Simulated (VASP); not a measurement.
# Co2Ge (P6_3/mmc) in VASP: further runs

The runs below take Co2Ge through relaxation of cell and atoms, with PBEsol.

Program: VASP 6.6.1. These are calculated values, not measurements. Logs are shortened: lines on timing, memory, paths and dates and some standing lists are left out, and cuts for length are marked.

### Step 1. The cell of the first run

It takes space group P6_3/mmc (No. 194, hexagonal). Conventional cell: a = 3.906 Å, b = 3.906 Å, c = 4.874 Å, α = 90.00°, β = 90.00°, γ = 120.00°. Within 3.0 Å of Co (site symmetry -6m2) lie 5 Ge at 2.26 to 2.44 Å and 6 Co at 2.56 Å. Within 3.2 Å of Co (site symmetry -3m) lie 8 Co at 2.44 to 2.56 Å and 6 Ge at 2.56 Å. Within 3.0 Å of Ge (site symmetry -6m2) lie 11 Co at 2.26 to 2.56 Å.

### Step 2. Relaxation of cell and atoms, PBEsol, target pressure 8 GPa, at which the enthalpy is minimised

INCAR reads:

```
SYSTEM = Co2Ge
PREC     = Accurate       ! precision mode
ENCUT    = 600            ! plane-wave cutoff, eV
EDIFF    = 1E-6           ! SCF threshold, eV
ISMEAR   = 0              ! smearing method
SIGMA    = 0.1            ! smearing width, eV
LREAL    = .False.        ! projectors in reciprocal space
LASPH    = .True.         ! aspherical terms in the spheres
NELM     = 100            ! most SCF steps
ALGO     = Fast           ! electronic algorithm
ISIF     = 3              ! what is computed and relaxed
LWAVE    = .False.        ! write WAVECAR
LCHARG   = .False.        ! write CHGCAR
GGA      = PS             ! functional
IBRION   = 2              ! ionic algorithm
NSW      = 70             ! ionic steps
EDIFFG   = -0.008         ! ionic threshold
PSTRESS  = 80.0
```

KPOINTS reads:

```
Automatic mesh
0
Gamma
  12 12 8
  0 0 0
```

POSCAR reads:

```
Co2Ge
1.0
    3.9058398251      0.0000000000      0.0000000000
   -1.9529199126      3.3825565116      0.0000000000
    0.0000000000      0.0000000000      4.8739422286
Co Ge
4 2
Direct
    0.6666666667      0.3333333333      0.2500000000
    0.0000000000      0.0000000000      0.5000000000
    0.0000000000      0.0000000000      0.0000000000
    0.3333333333      0.6666666667      0.7500000000
    0.3333333333      0.6666666667      0.2500000000
    0.6666666667      0.3333333333      0.7500000000
```

Potentials or basis: VASP PAW PBE potentials, release 64 (Co, Ge_d).

Launch:

```
$ cat potpaw_PBE.64/Co/POTCAR potpaw_PBE.64/Ge_d/POTCAR > POTCAR
$ mpirun -np 1 vasp_std > vasp.out
```

OUTCAR:

```text
SYSTEM = Co2Ge
   PREC = Accurate
   ENCUT = 600
   EDIFF = 1E-6
   ISMEAR = 0
   LREAL = .False.
   LASPH = .True.
   NELM = 100
   ISIF = 3
   GGA = PS
   IBRION = 2
   NSW = 70
   EDIFFG = -0.008
   PSTRESS = 80.0

 ion  position               nearest neighbor table
   1  0.667  0.333  0.250-   5 2.26   5 2.26   5 2.26   6 2.44   6 2.44   2 2.56   3 2.56   2 2.56
                             3 2.56   2 2.56   3 2.56
   2  0.000  0.000  0.500-   3 2.44   3 2.44   4 2.56   5 2.56   6 2.56   1 2.56   4 2.56   5 2.56
                             1 2.56   6 2.56   1 2.56   6 2.56   4 2.56   5 2.56
   3  0.000  0.000  0.000-   2 2.44   2 2.44   4 2.56   5 2.56   6 2.56   1 2.56   4 2.56   5 2.56
                             1 2.56   6 2.56   1 2.56   6 2.56   4 2.56   5 2.56
   4  0.333  0.667  0.750-   6 2.26   6 2.26   6 2.26   5 2.44   5 2.44   2 2.56   3 2.56   3 2.56
                             2 2.56   3 2.56   2 2.56
   5  0.333  0.667  0.250-   1 2.26   1 2.26   1 2.26   4 2.44   4 2.44   3 2.56   2 2.56   3 2.56
                             2 2.56   3 2.56   2 2.56
   6  0.667  0.333  0.750-   4 2.26   4 2.26   4 2.26   1 2.44   1 2.44   3 2.56   2 2.56   2 2.56
                             3 2.56   2 2.56   3 2.56

  LATTYP: Found a hexagonal cell.
 ALAT       =     3.9058398251
 C/A-ratio  =     1.2478602418

  Lattice vectors:

 A1 = (   3.9058398251,   0.0000000000,   0.0000000000)
 A2 = (  -1.9529199126,   3.3825565116,   0.0000000000)
 A3 = (   0.0000000000,   0.0000000000,   4.8739422286)

Analysis of symmetry for initial positions (statically):
=====================================================================
 Subroutine PRICEL returns:
 Original cell was already a primitive cell.

 Routine SETGRP: Setting up the symmetry group for a
 hexagonal supercell.

 Subroutine GETGRP returns: Found 24 space group operations
 (whereof 12 operations were pure point group operations)
 out of a pool of 24 trial point group operations.

The static configuration has the point symmetry D_3d.
 The point group associated with its full space group is D_6h.

Analysis of symmetry for dynamics (positions and initial velocities):
=====================================================================
 Subroutine PRICEL returns:
 Original cell was already a primitive cell.

 Routine SETGRP: Setting up the symmetry group for a
 hexagonal supercell.

 Subroutine GETGRP returns: Found 24 space group operations
 (whereof 12 operations were pure point group operations)
 out of a pool of 24 trial point group operations.

The dynamic configuration has the point symmetry D_3d.
 The point group associated with its full space group is D_6h.

[... 116 lines left out ...]
   PSTRESS=   80.0 pullay stress
   NELECT =      64.0000    total number of electrons
   NUPDOWN=      -1.0000    fix difference up-down
   EMIN   =  10.00;   EMAX   =-10.00  energy-range for DOS
   EFERMI =   0.00;   METHOD = LEGACY
   ISMEAR =     0;   SIGMA  =   0.10  broadening in eV -4-tet -1-fermi 0-gaus
   EFERMI_NEDOS =   21; number of points for ismear=-14 and -15
   IALGO  =     68    algorithm
   IMIX   =      4    mixing-type and parameters
     AMIX     =   0.40;   BMIX     =  1.00
     AMIX_MAG =   1.60;   BMIX_MAG =  1.00
  volume/ion in A,a.u.               =      10.73        72.42
  Fermi-wavevector in a.u.,A,eV,Ry     =   1.633760  3.087358 36.316276  2.669171
  Thomas-Fermi vector in A             =   2.725511
   LORBIT       =      0    0 simple, 1 ext, 2 COOP (PROOUT), +10 PAW based schemes
   GGA     = PS    functional components
   LHFCALC =     F    Hartree Fock is set to
   AEXX    =    0.0000 exact exchange contribution
   IVDW    =     0    specifies the selected vdW correction
   LEPSILON=     F    determine dielectric tensor
   LRPA    =     F    only Hartree local field effects (RPA)
 conjugate gradient relaxation of ions
 non-spin polarized calculation
 RMM-DIIS sequential band-by-band and
 Gauss-broadening in eV      SIGMA  =   0.10
  energy-cutoff  :      600.00
  volume of cell :       64.39
 maximum number of plane-waves:      2173
 NGX is ok and might be reduce to    32
   NGX = 15   NGY = 15   NGZ = 19

--------------------------------------- Ionic step        1  -------------------------------------------

 number of electron      64.0000037 magnetization

 Free energy of the ion-electron system (eV)
  ---------------------------------------------------
  ext. energy  EPLUGINS =         0.00000000
  ---------------------------------------------------
  free energy    TOTEN  =       -41.78103114 eV

  energy without entropy =      -41.75150987  energy(sigma->0) =      -41.76627050

------------------------ aborting loop because EDIFF is reached ----------------------------------------

  FORCE on cell =-STRESS in cart. coord.  units (eV):
  Direction    XX          YY          ZZ          XY          YZ          ZX
  --------------------------------------------------------------------------------------
  -------------------------------------------------------------------------------------
  Total        3.4543942      3.4543942      3.0838293     -0.0000000      0.0000000     -0.0000000
  in kB       85.9493527     85.9493527     76.7292672     -0.0000000      0.0000000     -0.0000000
  external PRESSURE =       2.8759909 kB  Pullay stress =      80.0000000 kB
[... 239 lines left out ...]
--------------------------------------- Ionic step        7  -------------------------------------------

 number of electron      64.0000038 magnetization

 Free energy of the ion-electron system (eV)
  ---------------------------------------------------
  ext. energy  EPLUGINS =         0.00000000
  ---------------------------------------------------
  free energy    TOTEN  =       -41.78314259 eV

  energy without entropy =      -41.75359003  energy(sigma->0) =      -41.76836631

 E-fermi :  11.3242     XC(G=0): -13.9547

 val. band max:       11.3232342577   @ k =   0.2500   0.0000   0.2500
 cond. band min:      11.3263600001   @ k =   0.4167   0.0000   0.1250
 fundamental gap:      0.0031257424
 Fermi energy:        11.3242136950

 k-point     1 :       0.0000    0.0000    0.0000
  band No.  band energies     occupation
      1     -13.0769      2.00000
      2     -13.0673      2.00000
      3     -13.0435      2.00000
      4     -13.0435      2.00000
      5     -13.0046      2.00000
      6     -13.0046      2.00000
[... 973 lines left out ...]
     37      14.8272      0.00000
     38      15.7642      0.00000

 [... further k-points ...]

------------------------ aborting loop because EDIFF is reached ----------------------------------------

  FORCE on cell =-STRESS in cart. coord.  units (eV):
  Direction    XX          YY          ZZ          XY          YZ          ZX
  --------------------------------------------------------------------------------------
  -------------------------------------------------------------------------------------
  Total        3.1758131      3.1758131      3.1850713     -0.0000000     -0.0000000      0.0000000
  in kB       78.9740651     78.9740651     79.2042911     -0.0000000     -0.0000000      0.0000000
  external PRESSURE =      -0.9491929 kB  Pullay stress =      80.0000000 kB
[... 25 lines left out ...]
  energy  without entropy=      -41.7535900267  energy(sigma->0) =      -41.76836631

  enthalpy is  TOTEN    =       -38.5660731710 eV   P V=        3.2170694237

 reached required accuracy - stopping structural energy minimisation
```

OSZICAR:

```text
N       E                     dE             d eps       ncg     rms          rms(c)
DAV:   1     0.629165364995E+03    0.62917E+03   -0.30285E+04  8140   0.450E+03
[... 68 lines left out ...]
RMM:   2    -0.417834058852E+02    0.57791E-03   -0.36988E-03  8905   0.654E-01    0.102E-01
RMM:   3    -0.417833524502E+02    0.53435E-04   -0.12461E-03  9298   0.399E-01    0.160E-01
RMM:   4    -0.417832681182E+02    0.84332E-04   -0.44162E-04 10098   0.207E-01    0.116E-01
RMM:   5    -0.417831404719E+02    0.12765E-03   -0.22222E-04  9026   0.134E-01    0.130E-02
RMM:   6    -0.417831412784E+02   -0.80655E-06   -0.49186E-05  9607   0.627E-02    0.997E-03
RMM:   7    -0.417831425036E+02   -0.12252E-05   -0.16439E-05  8688   0.299E-02    0.599E-03
RMM:   8    -0.417831425947E+02   -0.91119E-07   -0.60077E-06  7222   0.239E-02
   7 F= -.38566073E+02 E0= -.38551297E+02  d E =-.533775E-04
```

It took 13 min on 1 thread of AMD EPYC 9R45 (Zen 5), shared host; peak memory 0.34 GiB.

Results:

```
Free energy                                                : -41.7831 eV
Relaxed volume                                             : 10.74 Å³/atom
Relaxed cell                                               : a = 3.910 Å, b = 3.910 Å, c = 4.867 Å, α = 90.00°, β = 90.00°, γ = 120.00°
Space group after relaxing (to 0.1 Å)                      : P6_3/mmc (No. 194)
Energy change on relaxing (the run minimises the enthalpy) : -0.4 meV/atom
Ionic steps                                                : 7
Pressure after relaxing                                    : 7.9 GPa
Band gap on the k mesh                                     : zero (bands 32 and 33 overlap by 0.68 eV)
```

The path:
| step | energy change (eV) | largest force (eV/Å) | pressure (GPa) | volume (Å³) |
| --- | --- | --- | --- | --- |
| 1 | 0.0000 | 0.0000 | 8.29 | 64.39 |
| 2 | -0.0090 | 0.0000 | 7.48 | 64.57 |
| 3 | -0.0050 | 0.0000 | 7.87 | 64.49 |
| 4 | -0.0054 | 0.0000 | 7.79 | 64.50 |
| 5 | -0.0052 | 0.0000 | 7.85 | 64.49 |
| 6 | -0.0051 | 0.0000 | 7.88 | 64.49 |
| 7 | -0.0021 | 0.0000 | 7.91 | 64.43 |

Final structure:
```
Co Ge
1.0
     3.90976    0.00000    0.00000
    -1.95488    3.38595    0.00000
     0.00000    0.00000    4.86688
Co Ge
4 2
Direct
  0.66667 0.33333 0.25000
  0.00000 0.00000 0.50000
  0.00000 0.00000 0.00000
  0.33333 0.66667 0.75000
  0.33333 0.66667 0.25000
  0.66667 0.33333 0.75000
```

Caveat: the cell is relaxed towards a set pressure, so the run minimises the enthalpy, not the energy; the PAW data sets were made with another functional, which shifts forces and pressure a little; the run has no spin polarisation. Spin polarisation is off, so any magnetic state and its effect on volume and gap are missing.

[end of part 1 of 2]
